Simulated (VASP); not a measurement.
# Mg2FeH6 (Fm-3m) in VASP: further runs

Runs on Mg2FeH6. Level: r2SCAN. Tasks: single point.

Program: VASP 6.6.1. These are calculated values, not measurements. Logs are shortened: lines on timing, memory, paths and dates and some standing lists are left out, and cuts for length are marked.

### 1 The cell of the first run

Symmetry: Fm-3m, No. 225, cubic system. Conventional cell: a = 6.094 Å, b = 6.094 Å, c = 6.094 Å, α = 90.00°, β = 90.00°, γ = 90.00°. Within 2.9 Å of Mg (site symmetry -43m) lie 12 H at 2.15 Å and 4 Fe at 2.64 Å. Within 2.0 Å of Fe (site symmetry m-3m) lie 6 H at 1.52 Å. Within 2.0 Å of H (site symmetry 4mm) lie 1 Fe at 1.52 Å.

### 2 Single point, r2SCAN (6.29 Å³/atom)

Contents of POSCAR:

```
Mg2FeH6
1.0
    0.0000000000      3.0468972530      3.0468972530
    3.0468972530      0.0000000000      3.0468972530
    3.0468972530      3.0468972530      0.0000000000
Mg Fe H
2 1 6
Direct
    0.2500000000      0.2500000000      0.2500000000
    0.7500000000      0.7500000000      0.7500000000
    0.0000000000      0.0000000000      0.0000000000
    0.7498801363      0.2501198637      0.2501198637
    0.2501198637      0.7498801363      0.2501198637
    0.2501198637      0.7498801363      0.7498801363
    0.7498801363      0.2501198637      0.7498801363
    0.2501198637      0.2501198637      0.7498801363
    0.7498801363      0.7498801363      0.2501198637
```

Contents of INCAR.step1:

```
SYSTEM = Mg2FeH6
PREC = Accurate
ENCUT = 520
ISMEAR = 0
SIGMA = 0.02
LREAL = .False.
LASPH = .True.
NELM = 60
NBANDS = 19
GGA = PE
ALGO = Normal
EDIFF = 1E-4
LWAVE = .True.
LCHARG = .False.
```

Contents of INCAR.step2:

```
SYSTEM = Mg2FeH6
PREC = Accurate
ENCUT = 520
EDIFF = 1E-6
ISMEAR = 0
SIGMA = 0.02
LREAL = .False.
LASPH = .True.
NELM = 60
ALGO = Normal
ISIF = 2
LWAVE = .False.
LCHARG = .False.
METAGGA = R2SCAN
LMIXTAU = .True.
NBANDS = 19
ISTART = 1
```

Contents of KPOINTS:

```
regular mesh
0
Gamma
  8 8 8
  0 0 0
```

Potentials or basis: VASP PAW PBE potentials, release 64 (Mg, Fe, H).

Launch:

```console
$ cat potpaw_PBE.64/Mg/POTCAR potpaw_PBE.64/Fe/POTCAR potpaw_PBE.64/H/POTCAR > POTCAR
$ cp INCAR.step1 INCAR
$ mpirun -np 1 vasp_std > vasp.out
$ cp INCAR.step2 INCAR
$ mpirun -np 1 vasp_std > vasp.out
```

OUTCAR:

```text
SYSTEM = Mg2FeH6
   PREC = Accurate
   ENCUT = 520
   EDIFF = 1E-6
   ISMEAR = 0
   LREAL = .False.
   LASPH = .True.
   NELM = 60
   ISIF = 2
   METAGGA = R2SCAN
   ISTART = 1

 ion  position               nearest neighbor table
   1  0.250  0.250  0.250-   4 2.15   5 2.15   8 2.15   6 2.15   7 2.15   8 2.15   5 2.15   6 2.15
                             9 2.15   4 2.15   7 2.15   9 2.15   3 2.64   3 2.64   3 2.64   3 2.64
   2  0.750  0.750  0.750-   5 2.15   6 2.15   8 2.15   4 2.15   7 2.15   8 2.15   4 2.15   5 2.15
                             9 2.15   6 2.15   7 2.15   9 2.15   3 2.64   3 2.64   3 2.64   3 2.64
   3  0.000  0.000  0.000-   4 1.52   5 1.52   6 1.52   7 1.52   8 1.52   9 1.52   2 2.64   2 2.64
                             2 2.64   1 2.64   1 2.64   1 2.64   2 2.64   1 2.64
   4  0.750  0.250  0.250-   3 1.52   1 2.15   1 2.15   2 2.15   2 2.15
   5  0.250  0.750  0.250-   3 1.52   1 2.15   1 2.15   2 2.15   2 2.15
   6  0.250  0.750  0.750-   3 1.52   1 2.15   2 2.15   1 2.15   2 2.15
   7  0.750  0.250  0.750-   3 1.52   1 2.15   2 2.15   1 2.15   2 2.15
   8  0.250  0.250  0.750-   3 1.52   1 2.15   1 2.15   2 2.15   2 2.15
   9  0.750  0.750  0.250-   3 1.52   1 2.15   2 2.15   1 2.15   2 2.15

  LATTYP: Found a face centered cubic cell.
 ALAT       =     6.0937945060

  Lattice vectors:

 A1 = (   0.0000000000,   3.0468972530,   3.0468972530)
 A2 = (   3.0468972530,   0.0000000000,   3.0468972530)
 A3 = (   3.0468972530,   3.0468972530,   0.0000000000)

Analysis of symmetry for initial positions (statically):
=====================================================================
 Subroutine PRICEL returns:
 Original cell was already a primitive cell.

 Routine SETGRP: Setting up the symmetry group for a
 face centered cubic supercell.

 Subroutine GETGRP returns: Found 48 space group operations
 (whereof 48 operations were pure point group operations)
 out of a pool of 48 trial point group operations.

The static configuration has the point symmetry O_h .

Analysis of symmetry for dynamics (positions and initial velocities):
=====================================================================
 Subroutine PRICEL returns:
 Original cell was already a primitive cell.

 Routine SETGRP: Setting up the symmetry group for a
 face centered cubic supercell.

 Subroutine GETGRP returns: Found 48 space group operations
 (whereof 48 operations were pure point group operations)
 out of a pool of 48 trial point group operations.

The dynamic configuration has the point symmetry O_h .

 Subroutine INISYM returns: Found 48 space group operations
 (whereof 48 operations are pure point group operations),
 and found     1 'primitive' translations

----------------------------------------------------------------------------------------

                                     Primitive cell

  volume of cell :      56.5722

  direct lattice vectors                    reciprocal lattice vectors
     0.000000000  3.046897253  3.046897253    -0.164101366  0.164101366  0.164101366
     3.046897253  0.000000000  3.046897253     0.164101366 -0.164101366  0.164101366
     3.046897253  3.046897253  0.000000000     0.164101366  0.164101366 -0.164101366

  length of vectors
     4.308963418  4.308963418  4.308963418     0.284231903  0.284231903  0.284231903

  position of ions in fractional coordinates (direct lattice)
     0.250000000  0.250000000  0.250000000
     0.750000000  0.750000000  0.750000000
     0.000000000  0.000000000  0.000000000
     0.749880136  0.250119864  0.250119864
     0.250119864  0.749880136  0.250119864
     0.250119864  0.749880136  0.749880136
     0.749880136  0.250119864  0.749880136
     0.250119864  0.250119864  0.749880136
     0.749880136  0.749880136  0.250119864

  ion indices of the primitive-cell ions
   primitive index   ion index
                 1           1
                 2           2
                 3           3
                 4           4
                 5           5
                 6           6
                 7           7
                 8           8
                 9           9

----------------------------------------------------------------------------------------

 KPOINTS: regular mesh

Automatic generation of k-mesh.
 Grid dimensions read from file:
 generate k-points for:    8    8    8

 Generating k-lattice:

  Cartesian coordinates                     Fractional coordinates (reciprocal lattice)
    -0.020512671  0.020512671  0.020512671     0.125000000  0.000000000  0.000000000
     0.020512671 -0.020512671  0.020512671     0.000000000  0.125000000  0.000000000
     0.020512671  0.020512671 -0.020512671     0.000000000  0.000000000  0.125000000

  Length of vectors
     0.035528988  0.035528988  0.035528988

  Shift w.r.t. Gamma in fractional coordinates (k-lattice)
     0.000000000  0.000000000  0.000000000

 Subroutine IBZKPT returns following result:
 ===========================================

 Found     29 irreducible k-points:

 Following reciprocal coordinates:
            Coordinates               Weight
  0.000000  0.000000  0.000000      1.000000
  0.125000  0.000000  0.000000      8.000000
  0.250000  0.000000  0.000000      8.000000
  0.375000  0.000000  0.000000      8.000000
  0.500000  0.000000  0.000000      4.000000
  0.125000  0.125000  0.000000      6.000000
[... 16 lines left out ...]
  0.500000  0.250000  0.125000     48.000000
 -0.375000  0.250000  0.125000     24.000000
 [... further k-points ...]
   k-points           NKPTS =     29   k-points in BZ     NKDIM =     29   number of bands    NBANDS=     19
   number of dos      NEDOS =    301   number of ions     NIONS =      9
   total plane-waves  NPLWV =  32768
   dimension x,y,z NGX =    32 NGY =   32 NGZ =   32
   dimension x,y,z NGXF=    64 NGYF=   64 NGZF=   64
   ions per type =               2   1   6
   NGX,Y,Z   is equivalent  to a cutoff of  12.35, 12.35, 12.35 a.u.
   NGXF,Y,Z  is equivalent  to a cutoff of  24.69, 24.69, 24.69 a.u.
 SYSTEM =  Mg2FeH6
   PREC   = accura    normal or accurate (medium, high low for compatibility)
   ISTART =      1    job   : 0-new  1-cont  2-samecut
   ICHARG =      0    charge: 1-file 2-atom 10-const
   ISPIN  =      1    spin polarized calculation?
   LNONCOLLINEAR =      F non collinear calculations
   LSORBIT =      F    spin-orbit coupling
   LASPH  =      T    aspherical Exc in radial PAW
   ENCUT  =  520.0 eV  38.22 Ry    6.18 a.u.   8.01  8.01  8.01*2*pi/ulx,y,z
   NELM   =     60;   NELMIN=  2; NELMDL=  0     # of ELM steps
   EDIFF  = 0.1E-05   stopping-criterion for ELM
   LREAL  =      F    real-space projection
   EDIFFG = 0.1E-04   stopping-criterion for IOM
   NSW    =      0    number of steps for IOM
   IBRION =     -1    ionic relax: 0-MD 1-quasi-New 2-CG
   NFREE  =      0    steps in history (QN), initial steepest desc. (CG)
   ISIF   =      2    stress and relaxation
   ISYM   =      2    0-nonsym 1-usesym 2-fastsym
   POTIM  = 0.5000    time-step for ionic-motion
   TEBEG  =    0.0;   TEEND  =   0.0 temperature during run
   PSTRESS=    0.0 pullay stress
   NELECT =      18.0000    total number of electrons
   NUPDOWN=      -1.0000    fix difference up-down
   EMIN   =  10.00;   EMAX   =-10.00  energy-range for DOS
   EFERMI =   0.00;   METHOD = LEGACY
   ISMEAR =     0;   SIGMA  =   0.02  broadening in eV -4-tet -1-fermi 0-gaus
   EFERMI_NEDOS =   21; number of points for ismear=-14 and -15
   IALGO  =     38    algorithm
   IMIX   =      4    mixing-type and parameters
     AMIX     =   0.40;   BMIX     =  1.00
     AMIX_MAG =   1.60;   BMIX_MAG =  1.00
  volume/ion in A,a.u.               =       6.29        42.42
  Fermi-wavevector in a.u.,A,eV,Ry     =   1.117630  2.112014 16.994979  1.249096
  Thomas-Fermi vector in A             =   2.254254
   LORBIT       =      0    0 simple, 1 ext, 2 COOP (PROOUT), +10 PAW based schemes
   METAGGA = R2SCAN    functional components
   LHFCALC =     F    Hartree Fock is set to
   AEXX    =    0.0000 exact exchange contribution
   IVDW    =     0    specifies the selected vdW correction
   LEPSILON=     F    determine dielectric tensor
   LRPA    =     F    only Hartree local field effects (RPA)
 non-spin polarized calculation
 Gauss-broadening in eV      SIGMA  =   0.02
  energy-cutoff  :      520.00
  volume of cell :       56.57
 maximum number of plane-waves:      1540
   NGX = 17   NGY = 17   NGZ = 17

 number of electron      18.0000008 magnetization

 Free energy of the ion-electron system (eV)
  ---------------------------------------------------
  ext. energy  EPLUGINS =         0.00000000
  ---------------------------------------------------
  free energy    TOTEN  =       -45.98744847 eV

  energy without entropy =      -45.98744847  energy(sigma->0) =      -45.98744847

 E-fermi :   3.0578     XC(G=0): -11.3145

 val. band max:        2.9204692093   @ k =  -0.2500   0.5000   0.2500
 cond. band min:       5.4885784025   @ k =   0.5000   0.5000   0.0000
 fundamental gap:      2.5681091931
 Fermi energy:         3.0577692113

 k-point     1 :       0.0000    0.0000    0.0000
  band No.  band energies     occupation
      1      -7.6746      2.00000
      2      -0.3817      2.00000
      3      -0.3816      2.00000
      4       0.5707      2.00000
      5       0.5707      2.00000
      6       0.5707      2.00000
[... 11 lines left out ...]
     18      11.3007      0.00000
     19      12.8098      0.00000

 k-point     2 :       0.1250    0.0000    0.0000
  band No.  band energies     occupation
      1      -7.4873      2.00000
      2      -0.5423      2.00000
      3      -0.5423      2.00000
      4      -0.1722      2.00000
      5       0.6711      2.00000
      6       0.6711      2.00000
[... 476 lines left out ...]
 k-point    24 :      -0.3750    0.2500    0.1250
  band No.  band energies     occupation
      1      -4.6519      2.00000
      2      -4.1800      2.00000
      3      -1.5822      2.00000
      4      -1.3252      2.00000
      5      -0.0186      2.00000
      6       0.9362      2.00000
[... 11 lines left out ...]
     18      17.4272      0.00000
     19      17.4915      0.00000

 [... further k-points ...]

------------------------ aborting loop because EDIFF is reached ----------------------------------------

  FORCE on cell =-STRESS in cart. coord.  units (eV):
  Direction    XX          YY          ZZ          XY          YZ          ZX
  --------------------------------------------------------------------------------------
  -------------------------------------------------------------------------------------
  Total        4.7753986      4.7753986      4.7753986      0.0000000      0.0000000      0.0000000
  in kB      135.2436196    135.2436196    135.2436196      0.0000000      0.0000000      0.0000000
  external PRESSURE =     135.2436196 kB  Pullay stress =       0.0000000 kB

 VOLUME and BASIS-vectors are now :
 -----------------------------------------------------------------------------
  energy-cutoff  :      520.00
  volume of cell :       56.57
      direct lattice vectors                 reciprocal lattice vectors
     0.000000000  3.046897253  3.046897253    -0.164101366  0.164101366  0.164101366
     3.046897253  0.000000000  3.046897253     0.164101366 -0.164101366  0.164101366
     3.046897253  3.046897253  0.000000000     0.164101366  0.164101366 -0.164101366

 POSITION                                       TOTAL-FORCE (eV/Angst)
 -----------------------------------------------------------------------------------
      1.52345      1.52345      1.52345        -0.000000     -0.000000      0.000000
      4.57035      4.57035      4.57035         0.000000      0.000000     -0.000000
      0.00000      0.00000      0.00000         0.000000     -0.000000      0.000000
      1.52418      3.04690      3.04690         0.043866     -0.000000      0.000000
      3.04690      1.52418      3.04690         0.000000      0.043866      0.000000
      4.56962      3.04690      3.04690        -0.043866     -0.000000      0.000000
      3.04690      4.56962      3.04690         0.000000     -0.043866      0.000000
      3.04690      3.04690      1.52418         0.000000     -0.000000      0.043866
      3.04690      3.04690      4.56962         0.000000     -0.000000     -0.043866
 -----------------------------------------------------------------------------------
    total drift:                               -0.000000     -0.000000     -0.000000

  FREE ENERGIE OF THE ION-ELECTRON SYSTEM (eV)
  ---------------------------------------------------
  free  energy   TOTEN  =       -45.9874484665 eV

  energy  without entropy=      -45.9874484665  energy(sigma->0) =      -45.98744847
```

Wall time 92 s (1 thread of Intel Xeon 6975P-C (Granite Rapids), shared host); peak memory 0.2 GiB.

Results:

| Item | Value |
| --- | --- |
| Free energy | -45.9874 eV |
| Pressure | 13.5 GPa |
| Largest force | 0.044 eV/Å |
| Band gap on the k mesh | 2.57 eV |

Forces on the atoms (eV/Å):
```
Mg   0.000  0.000  0.000
Mg   0.000  0.000  0.000
Fe   0.000  0.000  0.000
H    0.044  0.000  0.000
H    0.000  0.044  0.000
H   -0.044  0.000  0.000
H    0.000 -0.044  0.000
H    0.000  0.000  0.044
H    0.000  0.000 -0.044
```

Levels at points of the mesh, in eV from the valence-band top:
| k point | band 6 | band 7 | band 8 | band 9 | band 10 | band 11 | band 12 | band 13 |
| --- | --- | --- | --- | --- | --- | --- | --- | --- |
| (0.00, 0.00, 0.00) | -2.35 | -0.84 | -0.84 | -0.84 | 6.44 | 6.44 | 6.50 | 6.50 |
| (0.50, 0.00, 0.00) | -1.81 | -0.47 | -0.30 | -0.30 | 4.35 | 4.35 | 4.98 | 6.81 |
| (0.50, 0.50, 0.00) | -2.80 | -1.44 | 0.00 | 0.00 | 2.57 | 4.99 | 7.50 | 10.12 |

Caveat: the cell stands under pressure; the PAW data sets were made with another functional, which shifts forces and pressure a little.

(Part 1 of 2 ends here.)
